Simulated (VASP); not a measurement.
# TiPd (P4/mmm) in VASP: further runs

Runs on TiPd. Level: r2SCAN. Tasks: single point.

Everything below comes from runs of VASP 6.6.1. Logs are shortened: lines on timing, memory, paths and dates and some standing lists are left out, and cuts for length are marked.

### Step 1. The cell of the first run

The structure is tetragonal, space group P4/mmm (No. 123). Conventional cell: a = 3.228 Å, b = 3.228 Å, c = 3.132 Å, α = 90.00°, β = 90.00°, γ = 90.00°. Within 3.6 Å of Ti (site symmetry 4/mmm) lie 8 Pd at 2.77 Å and 6 Ti at 3.13 to 3.23 Å. Within 3.6 Å of Pd (site symmetry 4/mmm) lie 8 Ti at 2.77 Å and 6 Pd at 3.13 to 3.23 Å.

### Step 2. Single point, r2SCAN (strain +0.015 along x and y, -0.015 along z)

POSCAR

```
TiPd
1.0
    3.2277000000      0.0000000000      0.0000000000
    0.0000000000      3.2277000000      0.0000000000
    0.0000000000      0.0000000000      3.1323000000
Ti Pd
1 1
Direct
    0.5000000000      0.5000000000      0.5000000000
    0.0000000000      0.0000000000      0.0000000000
```

INCAR.step1

```
  PREC = Accurate
  ENCUT = 520
  ISMEAR = 0
  SIGMA = 0.15
  LREAL = False
  LASPH = True
  NELM = 60
  NBANDS = 18
  GGA = PE
  ALGO = Normal
  EDIFF = 1E-4
  LWAVE = True
  LCHARG = False
```

INCAR.step2

```
  PREC = Accurate
  ENCUT = 520
  EDIFF = 1E-6
  ISMEAR = 0
  SIGMA = 0.15
  LREAL = False
  LASPH = True
  NELM = 60
  ALGO = Normal
  ISIF = 2
  LWAVE = False
  LCHARG = True
  METAGGA = R2SCAN
  LMIXTAU = True
  LELF = True
  LVHAR = True
  NBANDS = 18
  ISTART = 1
```

KPOINTS

```
Automatic mesh
0
Gamma
  16 16 16
```

Potentials or basis: VASP PAW PBE potentials, release 64 (Ti_sv, Pd).

Started as:

```console
$ cat potpaw_PBE.64/Ti_sv/POTCAR potpaw_PBE.64/Pd/POTCAR > POTCAR
$ cp INCAR.step1 INCAR
$ mpirun -np 1 vasp_std > vasp.out
$ cp INCAR.step2 INCAR
$ mpirun -np 1 vasp_std > vasp.out
```

OUTCAR:

```text
PREC = Accurate
   ENCUT = 520
   EDIFF = 1E-6
   ISMEAR = 0
   LREAL = False
   LASPH = True
   NELM = 60
   ISIF = 2
   METAGGA = R2SCAN
   ISTART = 1

 ion  position               nearest neighbor table
   1  0.500  0.500  0.500-   2 2.77   2 2.77   2 2.77   2 2.77   2 2.77   2 2.77   2 2.77   2 2.77

   2  0.000  0.000  0.000-   1 2.77   1 2.77   1 2.77   1 2.77   1 2.77   1 2.77   1 2.77   1 2.77

  LATTYP: Found a simple tetragonal cell.
 ALAT       =     3.2277000000
 C/A-ratio  =     0.9704433498

  Lattice vectors:

 A1 = (   3.2277000000,   0.0000000000,   0.0000000000)
 A2 = (   0.0000000000,   3.2277000000,   0.0000000000)
 A3 = (   0.0000000000,   0.0000000000,   3.1323000000)

Analysis of symmetry for initial positions (statically):
=====================================================================
 Subroutine PRICEL returns:
 Original cell was already a primitive cell.

 Routine SETGRP: Setting up the symmetry group for a
 simple tetragonal supercell.

 Subroutine GETGRP returns: Found 16 space group operations
 (whereof 16 operations were pure point group operations)
 out of a pool of 16 trial point group operations.

The static configuration has the point symmetry D_4h.

Analysis of symmetry for dynamics (positions and initial velocities):
=====================================================================
 Subroutine PRICEL returns:
 Original cell was already a primitive cell.

 Routine SETGRP: Setting up the symmetry group for a
 simple tetragonal supercell.

 Subroutine GETGRP returns: Found 16 space group operations
 (whereof 16 operations were pure point group operations)
 out of a pool of 16 trial point group operations.

The dynamic configuration has the point symmetry D_4h.

 Subroutine INISYM returns: Found 16 space group operations
 (whereof 16 operations are pure point group operations),
 and found     1 'primitive' translations

----------------------------------------------------------------------------------------

                                     Primitive cell

  volume of cell :      32.6324

  direct lattice vectors                    reciprocal lattice vectors
     3.227700000  0.000000000  0.000000000     0.309818137  0.000000000  0.000000000
     0.000000000  3.227700000  0.000000000     0.000000000  0.309818137  0.000000000
     0.000000000  0.000000000  3.132300000     0.000000000  0.000000000  0.319254222

  length of vectors
     3.227700000  3.227700000  3.132300000     0.309818137  0.309818137  0.319254222

  position of ions in fractional coordinates (direct lattice)
     0.500000000  0.500000000  0.500000000
     0.000000000  0.000000000  0.000000000

  ion indices of the primitive-cell ions
   primitive index   ion index
                 1           1
                 2           2

----------------------------------------------------------------------------------------

 KPOINTS: Automatic mesh

Automatic generation of k-mesh.
 Grid dimensions read from file:
 generate k-points for:   16   16   16

 Generating k-lattice:

  Cartesian coordinates                     Fractional coordinates (reciprocal lattice)
     0.019363634  0.000000000  0.000000000     0.062500000  0.000000000  0.000000000
     0.000000000  0.019363634  0.000000000     0.000000000  0.062500000  0.000000000
     0.000000000  0.000000000  0.019953389     0.000000000  0.000000000  0.062500000

  Length of vectors
     0.019363634  0.019363634  0.019953389

  Shift w.r.t. Gamma in fractional coordinates (k-lattice)
     0.000000000  0.000000000  0.000000000

 Subroutine IBZKPT returns following result:
 ===========================================

 Found    405 irreducible k-points:

 Following reciprocal coordinates:
            Coordinates               Weight
  0.000000  0.000000  0.000000      1.000000
  0.062500  0.000000  0.000000      4.000000
  0.125000  0.000000  0.000000      4.000000
  0.187500  0.000000  0.000000      4.000000
  0.250000  0.000000  0.000000      4.000000
  0.312500  0.000000  0.000000      4.000000
[... 16 lines left out ...]
  0.437500  0.125000  0.000000      8.000000
  0.500000  0.125000  0.000000      4.000000
 [... further k-points ...]
   k-points           NKPTS =    405   k-points in BZ     NKDIM =    405   number of bands    NBANDS=     18
   number of dos      NEDOS =    301   number of ions     NIONS =      2
   total plane-waves  NPLWV =  13824
   dimension x,y,z NGX =    24 NGY =   24 NGZ =   24
   dimension x,y,z NGXF=    48 NGYF=   48 NGZF=   48
   ions per type =               1   1
   NGX,Y,Z   is equivalent  to a cutoff of  12.36, 12.36, 12.74 a.u.
   NGXF,Y,Z  is equivalent  to a cutoff of  24.72, 24.72, 25.48 a.u.
 SYSTEM =  unknown system
   PREC   = accura    normal or accurate (medium, high low for compatibility)
   ISTART =      1    job   : 0-new  1-cont  2-samecut
   ICHARG =      0    charge: 1-file 2-atom 10-const
   ISPIN  =      1    spin polarized calculation?
   LNONCOLLINEAR =      F non collinear calculations
   LSORBIT =      F    spin-orbit coupling
   LASPH  =      T    aspherical Exc in radial PAW
   ENCUT  =  520.0 eV  38.22 Ry    6.18 a.u.   6.00  6.00  5.82*2*pi/ulx,y,z
   NELM   =     60;   NELMIN=  2; NELMDL=  0     # of ELM steps
   EDIFF  = 0.1E-05   stopping-criterion for ELM
   LREAL  =      F    real-space projection
   EDIFFG = 0.1E-04   stopping-criterion for IOM
   NSW    =      0    number of steps for IOM
   IBRION =     -1    ionic relax: 0-MD 1-quasi-New 2-CG
   NFREE  =      0    steps in history (QN), initial steepest desc. (CG)
   ISIF   =      2    stress and relaxation
   ISYM   =      2    0-nonsym 1-usesym 2-fastsym
   POTIM  = 0.5000    time-step for ionic-motion
   TEBEG  =    0.0;   TEEND  =   0.0 temperature during run
   PSTRESS=    0.0 pullay stress
   NELECT =      22.0000    total number of electrons
   NUPDOWN=      -1.0000    fix difference up-down
   EMIN   =  10.00;   EMAX   =-10.00  energy-range for DOS
   EFERMI =   0.00;   METHOD = LEGACY
   ISMEAR =     0;   SIGMA  =   0.15  broadening in eV -4-tet -1-fermi 0-gaus
   EFERMI_NEDOS =   21; number of points for ismear=-14 and -15
   IALGO  =     38    algorithm
   IMIX   =      4    mixing-type and parameters
     AMIX     =   0.40;   BMIX     =  1.00
     AMIX_MAG =   1.60;   BMIX_MAG =  1.00
  volume/ion in A,a.u.               =      16.32       110.11
  Fermi-wavevector in a.u.,A,eV,Ry     =   1.435487  2.712676 28.036464  2.060622
  Thomas-Fermi vector in A             =   2.554780
   LORBIT       =      0    0 simple, 1 ext, 2 COOP (PROOUT), +10 PAW based schemes
   METAGGA = R2SCAN    functional components
   LHFCALC =     F    Hartree Fock is set to
   AEXX    =    0.0000 exact exchange contribution
   IVDW    =     0    specifies the selected vdW correction
   LEPSILON=     F    determine dielectric tensor
   LRPA    =     F    only Hartree local field effects (RPA)
 non-spin polarized calculation
 Gauss-broadening in eV      SIGMA  =   0.15
  energy-cutoff  :      520.00
  volume of cell :       32.63
 maximum number of plane-waves:       904
   NGX = 13   NGY = 13   NGZ = 11

 number of electron      21.9999999 magnetization

 Free energy of the ion-electron system (eV)
  ---------------------------------------------------
  ext. energy  EPLUGINS =         0.00000000
  ---------------------------------------------------
  free energy    TOTEN  =       -36.84268419 eV

  energy without entropy =      -36.80993910  energy(sigma->0) =      -36.82631164

 E-fermi :   9.4533     XC(G=0): -13.2194

 val. band max:        9.4529856529   @ k =   0.2500   0.1250   0.3750
 cond. band min:       9.4556554533   @ k =   0.4375   0.0625   0.5000
 fundamental gap:      0.0026698004
 Fermi energy:         9.4532531493

 k-point     1 :       0.0000    0.0000    0.0000
  band No.  band energies     occupation
      1     -50.6031      2.00000
      2     -25.7227      2.00000
      3     -25.7227      2.00000
      4     -25.6740      2.00000
      5       1.8153      2.00000
      6       4.1624      2.00000
[... 10 lines left out ...]
     17      17.3416      0.00000
     18      18.2904      0.00000

 k-point     2 :       0.0625    0.0000    0.0000
  band No.  band energies     occupation
      1     -50.6026      2.00000
      2     -25.7280      2.00000
      3     -25.7224      2.00000
      4     -25.6737      2.00000
      5       1.8863      2.00000
      6       4.1974      2.00000
[... 10 lines left out ...]
     17      17.5296      0.00000
     18      18.4632      0.00000

 k-point     3 :       0.1250    0.0000    0.0000
  band No.  band energies     occupation
      1     -50.6012      2.00000
      2     -25.7434      2.00000
      3     -25.7215      2.00000
      4     -25.6729      2.00000
      5       2.0958      2.00000
      6       4.2794      2.00000
[... 10 lines left out ...]
     17      18.0534      0.00000
     18      18.9525      0.00000

 k-point     4 :       0.1875    0.0000    0.0000
  band No.  band energies     occupation
      1     -50.5992      2.00000
      2     -25.7664      2.00000
      3     -25.7203      2.00000
      4     -25.6716      2.00000
      5       2.4320      2.00000
      6       4.3996      2.00000
[... 375 lines left out ...]
      4     -25.6656      2.00000
      5       3.9754      2.00000
      6       4.9214      2.00000
[... 10 lines left out ...]
     17      20.0550      0.00000
     18      23.0430      0.00000

 k-point    23 :       0.4375    0.1250    0.0000
  band No.  band energies     occupation
      1     -50.5895      2.00000
      2     -25.8546      2.00000
      3     -25.7339      2.00000
      4     -25.6646      2.00000
      5       4.2857      2.00000
      6       5.0485      2.00000
[... 10 lines left out ...]
     17      20.8879      0.00000
     18      22.8662      0.00000

 k-point    24 :       0.5000    0.1250    0.0000
  band No.  band energies     occupation
      1     -50.5890      2.00000
      2     -25.8599      2.00000
      3     -25.7335      2.00000
      4     -25.6643      2.00000
      5       4.4007      2.00000
      6       5.1564      2.00000
[... 10 lines left out ...]
     17      21.4167      0.00000
     18      22.3460      0.00000

 [... further k-points ...]
[... 5 lines left out ...]
  --------------------------------------------------------------------------------------
  -------------------------------------------------------------------------------------
  Total       -1.0215388     -1.0215388     -1.2040284      0.0000000      0.0000000      0.0000000
  in kB      -50.1551771    -50.1551771    -59.1149913      0.0000000      0.0000000      0.0000000
  external PRESSURE =     -53.1417818 kB  Pullay stress =       0.0000000 kB

 VOLUME and BASIS-vectors are now :
 -----------------------------------------------------------------------------
  energy-cutoff  :      520.00
  volume of cell :       32.63
      direct lattice vectors                 reciprocal lattice vectors
     3.227700000  0.000000000  0.000000000     0.309818137  0.000000000  0.000000000
     0.000000000  3.227700000  0.000000000     0.000000000  0.309818137  0.000000000
     0.000000000  0.000000000  3.132300000     0.000000000  0.000000000  0.319254222

 POSITION                                       TOTAL-FORCE (eV/Angst)
 -----------------------------------------------------------------------------------
      1.61385      1.61385      1.56615         0.000000      0.000000      0.000000
      0.00000      0.00000      0.00000         0.000000      0.000000      0.000000
 -----------------------------------------------------------------------------------
    total drift:                                0.000000      0.000000     -0.000000

  FREE ENERGIE OF THE ION-ELECTRON SYSTEM (eV)
  ---------------------------------------------------
  free  energy   TOTEN  =       -36.8426841913 eV

  energy  without entropy=      -36.8099390954  energy(sigma->0) =      -36.82631164
```

It took 3.9 min on 1 thread of Intel Xeon 6975P-C (Granite Rapids), shared host; peak memory 0.34 GiB.

Results:

```
Free energy            : -36.8427 eV
Pressure               : -5.3 GPa
Band gap on the k mesh : zero (band 11 reaches 9.89 eV, above the bottom of band 12 at 7.77 eV)
```

Stress tensor (GPa, compression positive):
```
-5.02  0.00  0.00
 0.00 -5.02  0.00
 0.00  0.00 -5.91
```

Levels at points of the mesh, in eV from the Fermi level:
```tsv
k point	band 8	band 9	band 10	band 11	band 12	band 13	band 14	band 15
(0.00, 0.00, 0.00)	-3.23	-3.08	-3.08	0.39	0.60	2.10	2.14	2.14
(0.50, 0.00, 0.00)	-3.50	-3.36	-2.72	-0.82	-0.79	0.31	0.54	1.59
(0.50, 0.50, 0.00)	-3.94	-2.11	-0.93	0.19	0.19	0.75	2.16	2.16
(0.00, 0.00, 0.50)	-3.54	-3.51	-2.80	-0.72	-0.40	0.29	0.29	1.47
(0.50, 0.00, 0.50)	-4.12	-2.02	-0.68	0.40	0.43	1.01	2.11	2.15
(0.50, 0.50, 0.50)	-2.06	-1.94	-1.78	-1.78	-1.68	2.35	2.46	7.04
```

Caveat: the cell differs from its parent crystal (strain +0.015 along x and y, -0.015 along z); the PAW data sets were made with another functional, which shifts forces and pressure a little.

### Step 3. Single point, r2SCAN (strain +0.030 along x and y, -0.030 along z)

POSCAR

```
TiPd
1.0
    3.2754000000      0.0000000000      0.0000000000
    0.0000000000      3.2754000000      0.0000000000
    0.0000000000      0.0000000000      3.0846000000
Ti Pd
1 1
Direct
    0.5000000000      0.5000000000      0.5000000000
    0.0000000000      0.0000000000      0.0000000000
```

INCAR.step1

```
ALGO = Normal
EDIFF = 1E-4
ENCUT = 520
GGA = PE
ISMEAR = 0
LASPH = True
LCHARG = False
LREAL = False
LWAVE = True
NBANDS = 18
NELM = 80
PREC = Accurate
SIGMA = 0.15
```

INCAR.step2

```
ALGO = Normal
EDIFF = 1E-6
ENCUT = 520
ISIF = 2
ISMEAR = 0
ISTART = 1
LASPH = True
LCHARG = False
LMIXTAU = True
LREAL = False
LWAVE = False
METAGGA = R2SCAN
NBANDS = 18
NELM = 80
PREC = Accurate
SIGMA = 0.15
```

KPOINTS

```
k-points
0
Gamma
  16 16 16
```

Potentials or basis: VASP PAW PBE potentials, release 64 (Ti_sv, Pd).

Started as:

```console
$ cat potpaw_PBE.64/Ti_sv/POTCAR potpaw_PBE.64/Pd/POTCAR > POTCAR
$ cp INCAR.step1 INCAR
$ mpirun -np 1 vasp_std > vasp.out
$ cp INCAR.step2 INCAR
$ mpirun -np 1 vasp_std > vasp.out
```

It took 3.6 min on 1 thread of Intel Xeon 6975P-C (Granite Rapids), shared host; peak memory 0.35 GiB.

Results (log left out):

```
Free energy            : -36.8295 eV
Pressure               : -7.4 GPa
Band gap on the k mesh : zero (band 11 reaches 9.73 eV, above the bottom of band 12 at 7.68 eV)
```

Stress tensor (GPa, compression positive):
```
-6.91  0.00  0.00
 0.00 -6.91  0.00
 0.00  0.00 -8.31
```

Levels at points of the mesh, in eV from the Fermi level:
```csv
k point,band 7,band 8,band 9,band 10,band 11,band 12,band 13,band 14,band 15,band 16
"(0.00, 0.00, 0.00)",-5.16,-3.27,-2.96,-2.96,0.27,0.68,2.06,2.13,2.13,7.52
"(0.50, 0.00, 0.00)",-3.68,-3.47,-3.21,-2.65,-0.92,-0.83,0.24,0.72,1.64,2.71
"(0.50, 0.50, 0.00)",-3.73,-3.73,-2.16,-1.08,0.06,0.06,0.57,2.15,2.15,2.17
"(0.00, 0.00, 0.50)",-3.55,-3.55,-3.35,-2.80,-0.62,-0.14,0.22,0.22,1.39,3.36
"(0.50, 0.00, 0.50)",-4.17,-4.08,-2.00,-0.55,0.48,0.53,1.07,2.05,2.12,2.41
"(0.50, 0.50, 0.50)",-4.37,-2.09,-1.86,-1.75,-1.75,-1.57,2.26,2.49,6.99,8.03
```

Caveat: the cell differs from its parent crystal (strain +0.030 along x and y, -0.030 along z); the PAW data sets were made with another functional, which shifts forces and pressure a little.

[end of part 1 of 2]
